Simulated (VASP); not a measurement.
# InAg3 (P4/mmm) in VASP: single point with PBEsol

Aim: the single point of InAg3 with PBEsol.

Everything below comes from runs of VASP 6.6.1. Logs are shortened: lines on timing, memory, paths and dates and some standing lists are left out, and cuts for length are marked.

### 1 The cell of the first run

The structure is tetragonal, space group P4/mmm (No. 123). Conventional cell: a = 4.304 Å, b = 4.304 Å, c = 3.866 Å, α = 90.00°, β = 90.00°, γ = 90.00°. In (site symmetry 4/mmm) has 12 Ag at 2.89 to 3.04 Å and 2 In at 3.87 Å within 3.9 Å. Ag (site symmetry mmm) has 4 In at 2.89 Å and 10 Ag at 2.89 to 3.87 Å within 3.9 Å. Ag (site symmetry 4/mmm) has 10 Ag at 2.89 to 3.87 Å and 4 In at 3.04 Å within 3.9 Å.

### 2 Single point, PBEsol (biaxial strain in the a-b plane: +4.0 %, then relaxed in part)

Input file INCAR:

```
SYSTEM = InAg3
PREC = Accurate
ENCUT = 520
EDIFF = 1E-7
ISMEAR = 0
SIGMA = 0.1
LREAL = .False.
LASPH = .True.
NELM = 100
ALGO = Fast
ISIF = 2
LWAVE = .False.
LCHARG = .False.
GGA = PS
NBANDS = 31
```

Input file KPOINTS:

```
Automatic mesh
0
Gamma
  12 12 12
  0 0 0
```

Input file POSCAR:

```
InAg3
1.0
    4.3036928369      0.0000000000      0.0000000000
    0.0000000000      4.3036928369      0.0000000000
    0.0000000000      0.0000000000      3.8657121343
In Ag
1 3
Direct
    0.0000000000      0.0000000000      0.0000000000
    0.0000000000      0.5000000000      0.5000000000
    0.5000000000      0.0000000000      0.5000000000
    0.5000000000      0.5000000000      0.0000000000
```

Potentials or basis: VASP PAW PBE potentials, release 64 (In_d, Ag).

The run is started by

```bash
$ cat potpaw_PBE.64/In_d/POTCAR potpaw_PBE.64/Ag/POTCAR > POTCAR
$ mpirun -np 1 vasp_std > vasp.out
```

OUTCAR:

```text
SYSTEM = InAg3
   PREC = Accurate
   ENCUT = 520
   EDIFF = 1E-7
   ISMEAR = 0
   LREAL = .False.
   LASPH = .True.
   NELM = 100
   ISIF = 2
   GGA = PS

 ion  position               nearest neighbor table
   1  0.000  0.000  0.000-   2 2.89   3 2.89   2 2.89   3 2.89   2 2.89   2 2.89   3 2.89   3 2.89
                             4 3.04   4 3.04   4 3.04   4 3.04
   2  0.000  0.500  0.500-   1 2.89   4 2.89   1 2.89   4 2.89   1 2.89   1 2.89   4 2.89   4 2.89
                             3 3.04   3 3.04   3 3.04   3 3.04
   3  0.500  0.000  0.500-   1 2.89   4 2.89   1 2.89   4 2.89   4 2.89   4 2.89   1 2.89   1 2.89
                             2 3.04   2 3.04   2 3.04   2 3.04
   4  0.500  0.500  0.000-   2 2.89   3 2.89   2 2.89   3 2.89   3 2.89   3 2.89   2 2.89   2 2.89
                             1 3.04   1 3.04   1 3.04   1 3.04

  LATTYP: Found a simple tetragonal cell.
 ALAT       =     4.3036928369
 C/A-ratio  =     0.8982314214

  Lattice vectors:

 A1 = (   4.3036928369,   0.0000000000,   0.0000000000)
 A2 = (   0.0000000000,   4.3036928369,   0.0000000000)
 A3 = (   0.0000000000,   0.0000000000,   3.8657121343)

Analysis of symmetry for initial positions (statically):
=====================================================================
 Subroutine PRICEL returns:
 Original cell was already a primitive cell.

 Routine SETGRP: Setting up the symmetry group for a
 simple tetragonal supercell.

 Subroutine GETGRP returns: Found 16 space group operations
 (whereof 16 operations were pure point group operations)
 out of a pool of 16 trial point group operations.

The static configuration has the point symmetry D_4h.

Analysis of symmetry for dynamics (positions and initial velocities):
=====================================================================
 Subroutine PRICEL returns:
 Original cell was already a primitive cell.

 Routine SETGRP: Setting up the symmetry group for a
 simple tetragonal supercell.

 Subroutine GETGRP returns: Found 16 space group operations
 (whereof 16 operations were pure point group operations)
 out of a pool of 16 trial point group operations.

The dynamic configuration has the point symmetry D_4h.

 Subroutine INISYM returns: Found 16 space group operations
 (whereof 16 operations are pure point group operations),
 and found     1 'primitive' translations

----------------------------------------------------------------------------------------

                                     Primitive cell

  volume of cell :      71.5998

  direct lattice vectors                    reciprocal lattice vectors
     4.303692837  0.000000000  0.000000000     0.232358590  0.000000000  0.000000000
     0.000000000  4.303692837  0.000000000     0.000000000  0.232358590  0.000000000
     0.000000000  0.000000000  3.865712134     0.000000000  0.000000000  0.258684549

  length of vectors
     4.303692837  4.303692837  3.865712134     0.232358590  0.232358590  0.258684549

  position of ions in fractional coordinates (direct lattice)
     0.000000000  0.000000000  0.000000000
     0.000000000  0.500000000  0.500000000
     0.500000000  0.000000000  0.500000000
     0.500000000  0.500000000  0.000000000

  ion indices of the primitive-cell ions
   primitive index   ion index
                 1           1
                 2           2
                 3           3
                 4           4

----------------------------------------------------------------------------------------

 KPOINTS: Automatic mesh

Automatic generation of k-mesh.
 Grid dimensions read from file:
 generate k-points for:   12   12   12

 Generating k-lattice:

  Cartesian coordinates                     Fractional coordinates (reciprocal lattice)
     0.019363216  0.000000000  0.000000000     0.083333333  0.000000000  0.000000000
     0.000000000  0.019363216  0.000000000     0.000000000  0.083333333  0.000000000
     0.000000000  0.000000000  0.021557046     0.000000000  0.000000000  0.083333333

  Length of vectors
     0.019363216  0.019363216  0.021557046

  Shift w.r.t. Gamma in fractional coordinates (k-lattice)
     0.000000000  0.000000000  0.000000000

 Subroutine IBZKPT returns following result:
 ===========================================

 Found    196 irreducible k-points:

 Following reciprocal coordinates:
            Coordinates               Weight
  0.000000  0.000000  0.000000      1.000000
  0.083333  0.000000  0.000000      4.000000
  0.166667  0.000000  0.000000      4.000000
  0.250000  0.000000  0.000000      4.000000
  0.333333  0.000000  0.000000      4.000000
  0.416667  0.000000  0.000000      4.000000
[... 16 lines left out ...]
  0.333333  0.333333  0.000000      4.000000
  0.416667  0.333333  0.000000      8.000000
 [... further k-points ...]
   k-points           NKPTS =    196   k-points in BZ     NKDIM =    196   number of bands    NBANDS=     31
   number of dos      NEDOS =    301   number of ions     NIONS =      4
   total plane-waves  NPLWV =  30720
   dimension x,y,z NGX =    32 NGY =   32 NGZ =   30
   dimension x,y,z NGXF=    64 NGYF=   64 NGZF=   60
   ions per type =               1   3
   NGX,Y,Z   is equivalent  to a cutoff of  12.36, 12.36, 12.90 a.u.
   NGXF,Y,Z  is equivalent  to a cutoff of  24.72, 24.72, 25.80 a.u.
 SYSTEM =  InAg3
   PREC   = accura    normal or accurate (medium, high low for compatibility)
   ISTART =      0    job   : 0-new  1-cont  2-samecut
   ICHARG =      2    charge: 1-file 2-atom 10-const
   ISPIN  =      1    spin polarized calculation?
   LNONCOLLINEAR =      F non collinear calculations
   LSORBIT =      F    spin-orbit coupling
   LASPH  =      T    aspherical Exc in radial PAW
   ENCUT  =  520.0 eV  38.22 Ry    6.18 a.u.   8.00  8.00  7.19*2*pi/ulx,y,z
   NELM   =    100;   NELMIN=  2; NELMDL= -5     # of ELM steps
   EDIFF  = 0.1E-06   stopping-criterion for ELM
   LREAL  =      F    real-space projection
   EDIFFG = 0.1E-05   stopping-criterion for IOM
   NSW    =      0    number of steps for IOM
   IBRION =     -1    ionic relax: 0-MD 1-quasi-New 2-CG
   NFREE  =      0    steps in history (QN), initial steepest desc. (CG)
   ISIF   =      2    stress and relaxation
   ISYM   =      2    0-nonsym 1-usesym 2-fastsym
   POTIM  = 0.5000    time-step for ionic-motion
   TEBEG  =    0.0;   TEEND  =   0.0 temperature during run
   PSTRESS=    0.0 pullay stress
   NELECT =      46.0000    total number of electrons
   NUPDOWN=      -1.0000    fix difference up-down
   EMIN   =  10.00;   EMAX   =-10.00  energy-range for DOS
   EFERMI =   0.00;   METHOD = LEGACY
   ISMEAR =     0;   SIGMA  =   0.10  broadening in eV -4-tet -1-fermi 0-gaus
   EFERMI_NEDOS =   21; number of points for ismear=-14 and -15
   IALGO  =     68    algorithm
   IMIX   =      4    mixing-type and parameters
     AMIX     =   0.40;   BMIX     =  1.00
     AMIX_MAG =   1.60;   BMIX_MAG =  1.00
  volume/ion in A,a.u.               =      17.90       120.79
  Fermi-wavevector in a.u.,A,eV,Ry     =   1.412614  2.669453 27.150121  1.995478
  Thomas-Fermi vector in A             =   2.534344
   LORBIT       =      0    0 simple, 1 ext, 2 COOP (PROOUT), +10 PAW based schemes
   GGA     = PS    functional components
   LHFCALC =     F    Hartree Fock is set to
   AEXX    =    0.0000 exact exchange contribution
   IVDW    =     0    specifies the selected vdW correction
   LEPSILON=     F    determine dielectric tensor
   LRPA    =     F    only Hartree local field effects (RPA)
 non-spin polarized calculation
 RMM-DIIS sequential band-by-band and
 Gauss-broadening in eV      SIGMA  =   0.10
  energy-cutoff  :      520.00
  volume of cell :       71.60
 maximum number of plane-waves:      1976
   NGX = 17   NGY = 17   NGZ = 15

 number of electron      45.9999989 magnetization

 Free energy of the ion-electron system (eV)
  ---------------------------------------------------
  ext. energy  EPLUGINS =         0.00000000
  ---------------------------------------------------
  free energy    TOTEN  =       -13.12623085 eV

  energy without entropy =      -13.12021806  energy(sigma->0) =      -13.12322446

 E-fermi :   9.0631     XC(G=0): -12.2025

 val. band max:        9.0617307593   @ k =   0.2500   0.2500   0.4167
 cond. band min:       9.0715422493   @ k =   0.1667   0.0000   0.3333
 fundamental gap:      0.0098114900
 Fermi energy:         9.0630741394

 k-point     1 :       0.0000    0.0000    0.0000
  band No.  band energies     occupation
      1      -5.6534      2.00000
      2      -5.6244      2.00000
      3      -5.6066      2.00000
      4      -5.6066      2.00000
      5      -5.5672      2.00000
      6      -0.3352      2.00000
[... 23 lines left out ...]
     30      17.8801      0.00000
     31      18.6215      0.00000

 k-point     2 :       0.0833    0.0000    0.0000
  band No.  band energies     occupation
      1      -5.6513      2.00000
      2      -5.6207      2.00000
      3      -5.6062      2.00000
      4      -5.6044      2.00000
      5      -5.5664      2.00000
      6      -0.2740      2.00000
[... 23 lines left out ...]
     30      17.8110      0.00000
     31      18.4360      0.00000

 k-point     3 :       0.1667    0.0000    0.0000
  band No.  band energies     occupation
      1      -5.6459      2.00000
      2      -5.6102      2.00000
      3      -5.6053      2.00000
      4      -5.5985      2.00000
      5      -5.5643      2.00000
      6      -0.0927      2.00000
[... 23 lines left out ...]
     30      17.4233      0.00000
     31      18.0111      0.00000

 k-point     4 :       0.2500    0.0000    0.0000
  band No.  band energies     occupation
      1      -5.6391      2.00000
      2      -5.6040      2.00000
      3      -5.5952      2.00000
      4      -5.5904      2.00000
      5      -5.5614      2.00000
      6       0.2009      2.00000
[... 635 lines left out ...]
     30      18.3482      0.00000
     31      19.1376      0.00000

 k-point    23 :       0.3333    0.3333    0.0000
  band No.  band energies     occupation
      1      -5.6125      2.00000
      2      -5.5811      2.00000
      3      -5.5799      2.00000
      4      -5.5736      2.00000
      5      -5.5437      2.00000
      6       1.3396      2.00000
[... 23 lines left out ...]
     30      17.7387      0.00000
     31      18.2052      0.00000

 k-point    24 :       0.4167    0.3333    0.0000
  band No.  band energies     occupation
      1      -5.6082      2.00000
      2      -5.5800      2.00000
      3      -5.5776      2.00000
      4      -5.5750      2.00000
      5      -5.5339      2.00000
      6       1.6378      2.00000
[... 23 lines left out ...]
     30      17.8841      0.00000
     31      18.9037      0.00000

 [... further k-points ...]

------------------------ aborting loop because EDIFF is reached ----------------------------------------

  FORCE on cell =-STRESS in cart. coord.  units (eV):
  Direction    XX          YY          ZZ          XY          YZ          ZX
  --------------------------------------------------------------------------------------
  -------------------------------------------------------------------------------------
  Total       -0.5937535     -0.5937535     -0.0510368      0.0000000      0.0000000     -0.0000000
  in kB      -13.2863198    -13.2863198     -1.1420425      0.0000000      0.0000000     -0.0000000
  external PRESSURE =      -9.2382273 kB  Pullay stress =       0.0000000 kB

 VOLUME and BASIS-vectors are now :
 -----------------------------------------------------------------------------
  energy-cutoff  :      520.00
  volume of cell :       71.60
      direct lattice vectors                 reciprocal lattice vectors
     4.303692837  0.000000000  0.000000000     0.232358590  0.000000000  0.000000000
     0.000000000  4.303692837  0.000000000     0.000000000  0.232358590  0.000000000
     0.000000000  0.000000000  3.865712134     0.000000000  0.000000000  0.258684549

 POSITION                                       TOTAL-FORCE (eV/Angst)
 -----------------------------------------------------------------------------------
      0.00000      0.00000      0.00000         0.000000      0.000000      0.000000
      0.00000      2.15185      1.93286         0.000000      0.000000      0.000000
      2.15185      0.00000      1.93286         0.000000      0.000000      0.000000
      2.15185      2.15185      0.00000         0.000000      0.000000      0.000000
 -----------------------------------------------------------------------------------
    total drift:                                0.000000     -0.000000     -0.000000

  FREE ENERGIE OF THE ION-ELECTRON SYSTEM (eV)
  ---------------------------------------------------
  free  energy   TOTEN  =       -13.1262308529 eV

  energy  without entropy=      -13.1202180649  energy(sigma->0) =      -13.12322446
```

It took 11 min on 1 thread of AMD EPYC 7R43 (Zen 3), shared host; peak memory 0.42 GiB.

Results:

| Property | Result |
| --- | --- |
| Free energy | -13.1262 eV |
| Pressure | -0.9 GPa |
| Band gap on the k mesh | zero (bands 23 and 24 overlap by 4.93 eV) |

Stress tensor (GPa, compression positive):
```
-1.33  0.00  0.00
 0.00 -1.33  0.00
 0.00  0.00 -0.11
```

Caveat: the cell differs from its parent crystal (biaxial strain in the a-b plane: +4.0 %, then relaxed in part); the PAW data sets were made with another functional, which shifts forces and pressure a little; spin-orbit coupling is left out, which moves the levels of the heavy elements.
